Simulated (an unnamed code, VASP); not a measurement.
# KIO3 in two plane-wave programs

Aim: how closely do two programs agree when they are given the same cell, functional and k mesh? The cell is taken from a series of runs on this material, whose earlier steps may have relaxed, scaled, displaced or heated it; both programs get it as it stands.

Calculated with the unnamed code; plane waves, with VASP 6.6.1 beside it; single point at PBEsol.

**1. Starting point**

It takes space group R3 (No. 146, trigonal). The conventional cell has a = 6.310 Å, b = 6.310 Å, c = 8.037 Å, α = 90.00°, β = 90.00°, γ = 120.00°. I has 3 O at 1.84 Å nearest. Nearest to K lie 12 O at 2.99 to 3.54 Å. Nearest to O lie 2 I at 1.84 to 2.72 Å and 4 K at 2.99 to 3.54 Å. Farther neighbours and most contacts between anions are not listed.

Structure file:

```xyz
5
Lattice="3.1551 1.8216 2.6790 -3.1551 1.8216 2.6790 0.0000 -3.6432 2.6790" Properties=species:S:1:pos:R:3 pbc="T T T"
I     0.0000    0.0000    0.0381
K     0.0000    0.0000    4.0650
O    -1.7121    1.0685    1.8557
O    -0.0693   -2.0170    1.8557
O     1.7814    0.9485    1.8557
```

**2. VASP: single point, PBEsol**

With cell and atoms fixed, the geometry can't cause a difference; cores, projectors, grids and the points listed under the comparison can.

Lines of VASP's logs that name or quote its potential files are left out.

File INCAR:

```
SYSTEM = KIO3
PREC = Accurate
ENCUT = 520
EDIFF = 1E-06
NELM = 100
ISMEAR = -1
SIGMA = 0.02
LREAL = .FALSE.
ALGO = Normal
GGA = PS
NBANDS = 23
LORBIT = 11
LWAVE = .FALSE.
LCHARG = .FALSE.
KPAR = 2
ISIF = 2
```

File POSCAR:

```
KIO3
1.0
    3.1550989494      1.8215972278      2.6789994021
   -3.1550989494      1.8215972278      2.6789994021
    0.0000000000     -3.6431944555      2.6789994021
I K O
1 1 3
Direct
    0.0047420000      0.0047420000      0.0047420000
    0.5057890000      0.5057890000      0.5057890000
    0.0573370000      0.5999840000      0.0353780000
    0.0353780000      0.0573370000      0.5999840000
    0.5999840000      0.0353780000      0.0573370000
```

File KPOINTS:

```
Automatic mesh
0
Gamma
4 4 4
0 0 0
```

PAW data sets: I, K_sv and O (PBE family, release 64).

Command:

```bash
$ mpirun -np 2 vasp_std
```

Numbers of over 12 decimals in the logs are rounded to 6 here.

What it wrote:

```text
[banner, memory and clock lines left out]
running    2 mpi-ranks, on    1 nodes
 distrk:  each k-point on    1 cores,    2 groups
 distr:  one band on    1 cores,    1 groups

 POSCAR found type information on POSCAR I K O
 POSCAR found :  3 types and       5 ions
|                                                                             |
|               ----> ADVICE to this user running VASP <----                  |
|                                                                             |
|     You enforced a specific xc type in the INCAR file but a different       |
|     [... a line on the potential file left out ...]
|     I HOPE YOU KNOW WHAT YOU ARE DOING!                                     |
|                                                                             |

 LDA part: xc-table for (Slater+PW92), standard interpolation
 POSCAR, INCAR and KPOINTS ok, starting setup
 FFT: planning ... GRIDC
 FFT: planning ... GRID_SOFT
 FFT: planning ... GRID
 WAVECAR not read
 entering main loop
       N       E                     dE             d eps       ncg     rms          rms(c)
DAV:   1     0.236555052252E+03    0.23656E+03   -0.16867E+04   644   0.135E+03
DAV:   2    -0.136885823516E+02   -0.25024E+03   -0.24459E+03   881   0.333E+02
DAV:   3    -0.288581695415E+02   -0.15170E+02   -0.15106E+02  1019   0.791E+01
DAV:   4    -0.291216439419E+02   -0.26347E+00   -0.26306E+00   904   0.919E+00
DAV:   5    -0.291308567249E+02   -0.92128E-02   -0.92124E-02   887   0.108E+00    0.312E+01
DAV:   6    -0.236043149734E+02    0.55265E+01   -0.22603E+01   686   0.295E+01    0.138E+01
DAV:   7    -0.234957783106E+02    0.10854E+00   -0.20971E+00   798   0.885E+00    0.134E+01
DAV:   8    -0.234583725478E+02    0.37406E-01   -0.91044E-02   805   0.207E+00    0.904E+00
DAV:   9    -0.234401273605E+02    0.18245E-01   -0.44970E-02   812   0.167E+00    0.122E+00
DAV:  10    -0.234390717194E+02    0.10556E-02   -0.89632E-03   798   0.616E-01    0.141E+00
DAV:  11    -0.234391647476E+02   -0.93028E-04   -0.87178E-04   813   0.194E-01    0.726E-01
DAV:  12    -0.234392205598E+02   -0.55812E-04   -0.15538E-04   770   0.791E-02    0.179E-01
DAV:  13    -0.234391849998E+02    0.35560E-04   -0.10816E-04   764   0.708E-02    0.475E-02
DAV:  14    -0.234391855358E+02   -0.53592E-06   -0.13324E-05   812   0.213E-02    0.360E-02
DAV:  15    -0.234391853049E+02    0.23081E-06   -0.18627E-06   633   0.954E-03
   1 F= -.23439185E+02 E0= -.23439185E+02  d E =-.714517E-12
```

From OUTCAR (step 2):

```text
ion  position               nearest neighbor table
   1  0.005  0.005  0.005-   4 1.84   3 1.84   5 1.84   4 2.72   5 2.72   3 2.72
   2  0.506  0.506  0.506-
   3  0.057  0.600  0.035-   1 1.84   1 2.72
   4  0.035  0.057  0.600-   1 1.84   1 2.72
   5  0.600  0.035  0.057-   1 1.84   1 2.72

  LATTYP: Found a trigonal (rhomboedric) cell.
 ALAT       =     4.5221569673
 COS(alpha) =     0.0264355708

 Subroutine GETGRP returns: Found  3 space group operations
 (whereof  3 operations were pure point group operations)

The static configuration has the point symmetry C_3 .

 Found     14 irreducible k-points:

   k-points           NKPTS =     14   k-points in BZ     NKDIM =     14   number of bands    NBANDS=     23

   dimension x,y,z NGX =    36 NGY =   36 NGZ =   36
   dimension x,y,z NGXF=    72 NGYF=   72 NGZF=   72

   ENCUT  =  520.0 eV  38.22 Ry    6.18 a.u.   8.41  8.41  8.41*2*pi/ulx,y,z

   NELECT =      34.0000    total number of electrons

 k-points in reciprocal lattice and weights: Automatic mesh
   0.00000000  0.00000000  0.00000000       0.016
   0.25000000  0.00000000  0.00000000       0.094
   0.50000000  0.00000000  0.00000000       0.047
   0.25000000  0.25000000  0.00000000       0.094
   0.50000000  0.25000000 -0.00000000       0.094
   0.50000000  0.00000000 -0.25000000       0.094
  -0.25000000  0.25000000  0.00000000       0.094
   0.50000000  0.50000000  0.00000000       0.047
   0.25000000  0.25000000  0.25000000       0.031
[...]
-0.25000000  0.50000000  0.25000000       0.094
   0.50000000  0.50000000  0.50000000       0.016

 average (electrostatic) potential at core
       1 -96.3617       2 -33.8226       3 -72.5166       4 -72.5166       5 -72.5166

 E-fermi :   1.9080

 k-point     1 :       0.0000    0.0000    0.0000
  band No.  band energies     occupation
    ...
     13      -0.1936      2.00000
     14       0.0496      2.00000
     15       0.0576      2.00000
     16       0.0576      2.00000
     17       0.3130      2.00000
     18       6.2882      0.00000
     19       7.8887      0.00000
     20       7.8887      0.00000
     21       8.3912      0.00000
     22       8.9104      0.00000
    ...

 k-point     2 :       0.2500    0.0000    0.0000
  band No.  band energies     occupation
    ...
     13      -0.3644      2.00000
     14      -0.1075      2.00000
     15       0.0395      2.00000
     16       0.2207      2.00000
     17       0.3135      2.00000
     18       6.4488      0.00000
     19       7.1557      0.00000
     20       7.6668      0.00000
     21       8.3587      0.00000
     22       9.1886      0.00000
    ...

 k-point     3 :       0.5000    0.0000    0.0000
  band No.  band energies     occupation
    ...
     13      -0.4783      2.00000
     14      -0.0902      2.00000
     15       0.0193      2.00000
     16       0.2220      2.00000
     17       0.3222      2.00000
     18       5.3710      0.00000
     19       7.4890      0.00000
     20       7.5690      0.00000
     21       8.6326      0.00000
     22       9.4375      0.00000
    ...

  Total       -1.5165934     -1.5165934     -1.1811145      0.0000001     -0.0000000     -0.0000000
  in kB      -26.3021067    -26.3021067    -20.4839339      0.0000010     -0.0000000     -0.0000000
  external PRESSURE =     -24.3627158 kB  Pullay stress =       0.0000000 kB

  energy-cutoff  :      520.00
  volume of cell :       92.38
      direct lattice vectors                 reciprocal lattice vectors
     3.155098949  1.821597228  2.678999402     0.158473635  0.091494796  0.124424564
    -3.155098949  1.821597228  2.678999402    -0.158473635  0.091494796  0.124424564
     0.000000000 -3.643194456  2.678999402     0.000000000 -0.182989592  0.124424564

 POSITION                                       TOTAL-FORCE (eV/Angst)
 -----------------------------------------------------------------------------------
      0.00000      0.00000      0.03811         0.000000     -0.000000     -0.206719
      0.00000      0.00000      4.06503         0.000000     -0.000000     -0.068685
     -1.71210      1.06849      1.85574        -0.184343      0.054509      0.091801
     -0.06928     -2.01697      1.85574         0.044965     -0.186900      0.091801
      1.78139      0.94848      1.85574         0.139378      0.132391      0.091801
 -----------------------------------------------------------------------------------
    total drift:                               -0.000000      0.000001     -0.001082

  FREE ENERGIE OF THE ION-ELECTRON SYSTEM (eV)
  ---------------------------------------------------
  free  energy   TOTEN  =       -23.4391853049 eV

  energy  without entropy=      -23.4391853049  energy(sigma->0) =      -23.43918530

 total charge
# of ion       s       p       d       tot
------------------------------------------
    1        1.559   2.196   0.429   4.184
    2        1.951   5.566   0.017   7.533
    3        1.587   3.385   0.000   4.972
    4        1.587   3.385   0.000   4.972
    5        1.587   3.385   0.000   4.972
--------------------------------------------------
tot          8.272  17.915   0.446  26.633

[... 3 further parts left out ...]
```

The run ends at a pressure of -2.44 GPa, with forces up to 0.21 eV/Å.

**3. The unnamed code: single point, PBEsol**

The unnamed code runs on its default PAW (the set named soft_2) files.

The same cell, functional, mesh and smearing now go to the unnamed code, which takes its cutoff from its data sets.

File input.yaml:

```yaml
crystal:
  lattice:
    - [3.1550989494, 1.8215972278, 2.6789994021]
    - [-3.1550989494, 1.8215972278, 2.6789994021]
    - [0.0, -3.6431944555, 2.6789994021]
  atoms:
    - { symbol: I, position: [0.004742, 0.004742, 0.004742] }
    - { symbol: K, position: [0.505789, 0.505789, 0.505789] }
    - { symbol: O, position: [0.057337, 0.599984, 0.035378] }
    - { symbol: O, position: [0.035378, 0.057337, 0.599984] }
    - { symbol: O, position: [0.599984, 0.035378, 0.057337] }
kpoints:
  mp_grid: { grid: [4, 4, 4] }
scf:
  occupations: { method: fermi_dirac, width: 0.02 }
hamiltonian:
  xc: pbesol
output:
  forces: true
  stress: true
  efg: { quadrupole_moments_barn: { I: -0.68822, K: 0.0603, O: -0.02558 } }
```

Command:

```bash
$ dft run input.yaml --threads 4 --pin off --max-ram 8192MiB --backend cpu --events-out ev --progress --plain --runs-dir out
```

What it wrote:

```text
I: output.efg is read without spin–orbit coupling, which moves field gradients at and beside such atoms by some per cent and up to a factor of two; PAW files take it under magnetization.noncollinear and magnetization.spin_orbit
Engine: dft, x86_64-unknown-linux-gnu
Pseudopotentials: kind: paw
Pseudopotential: I, paw, valence charge 17, recommended cutoff 420 eV (normal), I.paw
Pseudopotential: K, paw, valence charge 9, recommended cutoff 420 eV (normal), K.paw
Pseudopotential: O, paw, valence charge 6, recommended cutoff 420 eV (normal), O.paw
Functional definition: PBEsol
  exchange = pbesol_x
  correlation = pbesol_c
Crystal: 5 atoms, lattice volume = 92.382 Å³
Basis set: ecut = 420 eV, 1797 PW (Γ), exchange–correlation on 64×64×64 points (8 copies of the dense FFT grid, shifted against one another)
Bands: 27, of which v1, the nominal top of the filled ones, is band 22 counted from 1 (21 counted from 0)
Symmetry: 3 space group operations
Space group: R3 (ITA 146), of the structure as read, at distance tolerance 4.5e-5 Å
k-points: 14 of 64 (time reversal used)
Non-local potential: I, projectors of the file, l = 0: 2, l = 1: 2, l = 2: 2, l = 3: 2
Non-local potential: K, projectors of the file, l = 0: 3, l = 1: 2, l = 2: 2
Non-local potential: O, projectors of the file, l = 0: 2, l = 1: 2, l = 2: 1
PAW form: soft (Blöchl's): semilocal exchange-correlation on the pseudo side does not see the compensation charge
PAW frozen core: I, regenerated for the run's functional, and the local potential with it (the file was generated under x = pbe(κ = 0.804, μ = 0.219515), c = pbe(β = 0.066725))
PAW frozen core: K, regenerated for the run's functional, and the local potential with it (the file was generated under x = pbe(κ = 0.804, μ = 0.219515), c = pbe(β = 0.066725))
PAW frozen core: O, regenerated for the run's functional, and the local potential with it (the file was generated under x = pbe(κ = 0.804, μ = 0.219515), c = pbe(β = 0.066725))
PAW one-centre angular grid: I, 590 points (default); XC on 64 Gauss nodes
PAW one-centre angular grid: K, 110 points (default); XC on 64 Gauss nodes
PAW one-centre angular grid: O, 110 points (default); XC on 64 Gauss nodes
Initial density: superposition of atomic densities (neutral atoms: chi_scale 0, normalization atom), corrected by the library's trained network
Initial wavefunctions: pseudopotential atomic-orbital guess
Functional: x = pbesol(κ = 0.804, μ = 0.123457), c = pbesol(β = 0.046)
SCF iter   1: F=—  HF=-10628.103979 eV  |F-HF|=—  |Δ(HF+E_count)|=         —  Δρ=1.23e-2  dr2=1.17e-1  ethr=1.77e-3  ⟨swp⟩=7.4  Hψ=2187  notcnv=0
preconditioner: auto → Resta (q_TF=auto, 2.411 Å⁻¹)  ε∞=3.6  [insulator: Δε(μ)=2.439 eV  Ē_g=13.662 eV  σ=0.020 eV  W_gap=1.00  n_scr=20 (ndim 8)  ℏωp=21.9 eV  f_vac=0.104  D(μ)=0.00/eV (n_scr^D=0)  ε∞_Penn≈3.6]
SCF iter   2: F=—  HF=-10628.075482 eV  |F-HF|=—  |Δ(HF+E_count)|=   2.85e-2  Δρ=3.37e-3  dr2=5.79e-3  ethr=2.65e-4  ⟨swp⟩=3.0  Hψ=785  notcnv=0  defer=14
SCF iter   3: F=—  HF=-10628.074250 eV  |F-HF|=—  |Δ(HF+E_count)|=   1.23e-3  Δρ=1.16e-3  dr2=5.86e-4  ethr=1.32e-5  ⟨swp⟩=2.5  Hψ=664  notcnv=0  defer=14
SCF iter   4: F=—  HF=-10628.074450 eV  |F-HF|=—  |Δ(HF+E_count)|=   2.00e-4  Δρ=1.67e-4  dr2=1.92e-5  ethr=1.33e-6  ⟨swp⟩=2.3  Hψ=661  notcnv=0  defer=14
SCF iter   5: F=—  HF=-10628.074435 eV  |F-HF|=—  |Δ(HF+E_count)|=   1.45e-5  Δρ=3.28e-5  dr2=1.16e-6  ethr=4.36e-8  ⟨swp⟩=2.0  Hψ=543  notcnv=0  defer=14
SCF iter   6: F=-10628.074437 eV  HF=-10628.074436 eV  |F-HF|=5.92e-8  |Δ(HF+E_count)|=   1.08e-6  Δρ=9.67e-6  dr2=7.66e-8  ethr=2.27e-10  ⟨swp⟩=5.0  Hψ=1483  notcnv=0
SCF 1 converged in 6 iterations: F = -10628.074437 eV  dr2 = 7.66e-8
  greatest PAW one-centre occupation: 1.000 electrons in one spin orbital (limit 2), on the I atom at site 0 (counted from 0), in its partial waves of l = 2
SCF converged after 6 iterations
Free energy (F): -10628.074437 eV
Harris-Foulkes:  -10628.074436 eV  (|F-HF|=5.92e-8)
Internal energy: -10628.074437 eV  (E = F + TS)
E sigma→0 (E₀):  -10628.074437 eV
Fermi energy:    6.000609 eV
--- Per-component energies (eV) ---
  E_band       = -562.188659
  E_kinetic    = 966.036545
  E_local      = -3984.245644  (includes V_loc(G=0)·N_el)
  E_nonlocal   = 68.592825
  E_hartree    = 1754.169717
  E_xc         = -478.756941
  E_vxc        = -571.836631  (∫ρ·V_xc dr)
  E_paw        = -5952.805123  (= ΣΔE_a)
  E_vpaw       = -549.083716  (= ΣTr[D̂ρ^β])
  E_aug_tail   = 0.007374  (compensation charges beyond the density's cutoff)
  E_ewald      = -3001.699081
  E_core_change = 0.625891  (= ΣΔE_core)
  E_smearing   = -0.000000  (= −TS)
  E_closure    = 0.000000  (closes the sum)
  Σ components = -10628.074437   (vs F -10628.074437, Δ=0.00e0)
--- Forces (eV/Å), atoms counted from 1 ---
  atom   1  I      0.00000000    -0.00000000    -0.28004445
  atom   2  K      0.00000000    -0.00000000    -0.07110857
  atom   3  O     -0.19346674     0.06020674     0.11710705
  atom   4  O      0.04459280    -0.19765048     0.11710705
  atom   5  O      0.14887393     0.13744374     0.11710705
  max |Σ_I F_I| component: 1.68e-4 eV/Å
--- Stress (GPa, compression-positive) ---
       -2.541200       0.000000      -0.000000
       -0.000000      -2.541200       0.000000
       -0.000000       0.000000      -1.990470
  P = ⅓ Tr σ = -2.3576 GPa (-23.576 kbar)
--- PAW observables at the nuclei: V_zz in 10²¹ V/m², potentials from the cell's mean, atoms counted from 1 ---
  atom   1  I  V_zz =   -47.481682   η = 0.0000   by run symmetry: allowed   C_q = +790.1467 MHz
            electrostatic potential = -8882.731448 V   contact ρ = none
  atom   2  K  V_zz =    +0.237331   η = 0.0000   by run symmetry: allowed   C_q = +0.3460 MHz
            electrostatic potential = -2065.698272 V   contact ρ = none
  atom   3  O  V_zz =   +13.540800   η = 0.0676   by run symmetry: allowed   C_q = -8.3753 MHz
            electrostatic potential = -620.555625 V   contact ρ = none
  atom   4  O  V_zz =   +13.540800   η = 0.0676   by run symmetry: allowed   C_q = -8.3753 MHz
            electrostatic potential = -620.555625 V   contact ρ = none
  atom   5  O  V_zz =   +13.540800   η = 0.0676   by run symmetry: allowed   C_q = -8.3753 MHz
            electrostatic potential = -620.555625 V   contact ρ = none
```

It took 1.5 s on 4 threads of Intel Xeon Platinum 8488C (Sapphire Rapids), shared host; peak memory 0.45 GiB.

In the SCF lines HF is the Harris–Foulkes energy and dr2 the Hartree energy of the density residual, in eV; the loop may stop once dr2 is under the threshold and the program's other checks hold. Hψ counts applications of the Hamiltonian.

The run ends at a pressure of -2.36 GPa, with forces up to 0.28 eV/Å.

**4. Comparison**

Known differences besides the potentials themselves: the data sets hold 44 valence electrons in the unnamed code (default PAW (the set named soft_2) files) and 34 in VASP; the cutoff is 420 eV in the unnamed code and 520 eV in VASP; the unnamed code makes its cores anew for this functional, VASP keeps those of its PBE data sets; VASP leaves aspherical gradient terms in its spheres out (LASPH is not set), the unnamed code keeps them. Total energies have different zeros and are not compared.

Compared:

```csv
quantity,unnamed code,VASP,difference
pressure (GPa),-2.36,-2.44,+0.08
gap on the k mesh (eV),2.504,2.469,+0.035
```

Forces (eV/Å; atoms numbered as in POSCAR):

```csv
atom,"unnamed code x, y, z","VASP x, y, z"
I1,"0.000, 0.000, -0.280","0.000, 0.000, -0.207"
K2,"0.000, 0.000, -0.071","0.000, 0.000, -0.069"
O3,"-0.193, 0.060, 0.117","-0.184, 0.055, 0.092"
O4,"0.045, -0.198, 0.117","0.045, -0.187, 0.092"
O5,"0.149, 0.137, 0.117","0.139, 0.132, 0.092"
```

The forces differ by 23 meV/Å r.m.s., which is 20.4 % of the r.m.s. force of 0.11 eV/Å (both taken over all components). A gap on the mesh is an upper bound, since the band edges may lie between its points.

**5. Other set-ups**

Further runs change the set-up of one program: the unnamed code's method, potentials or start, or VASP's data sets, cutoff or form of LDA. The table gives the unnamed code less VASP for each quantity, since a change that brings one quantity closer may part another.

```csv
run,r.m.s. force difference (meV/Å),pressure (GPa),gap on the k mesh (eV)
as above,23,0.079,0.035
"VASP with the data sets I_GW, K_sv_GW and O_GW and a cutoff of 670 eV",66,0.58,0.022
"VASP with the data sets I, K_sv and O_h and a cutoff of 1230 eV",41,0.37,0.020
```

**6. What came out**

| Property | Result |
| --- | --- |
| r.m.s. force difference (single point, PBEsol) | 23 meV/Å |

What this shows: The r.m.s. force difference is 23 meV/Å (single point, PBEsol), beyond the 12 meV/Å picked in this series as the mark of a large difference. Single point, PBEsol, VASP with the data sets I_GW, K_sv_GW and O_GW and a cutoff of 670 eV: r.m.s. force difference goes from 23 to 66 meV/Å; the difference in pressure goes from 0.079 to 0.58 GPa; the difference in gap on the k mesh goes from 0.035 to 0.022 eV. Single point, PBEsol, VASP with the data sets I, K_sv and O_h and a cutoff of 1230 eV: r.m.s. force difference goes from 23 to 41 meV/Å; the difference in pressure goes from 0.079 to 0.37 GPa; the difference in gap on the k mesh goes from 0.035 to 0.020 eV. How closely two codes agree says nothing of how well the functional describes the real material.

[Lines on the potential files, build, host, timing and source positions are cut from VASP's logs without a mark.]

[Logs are printed without paths, hosts, clocks, repeated set-up lines and the standing remarks that a program may print on its own settings, such as how far it seeks lower states.]

[Hosts, paths, dates, database ids (printed as entryN), source tags and the programs' standing remarks are cut or masked in the printed files.]
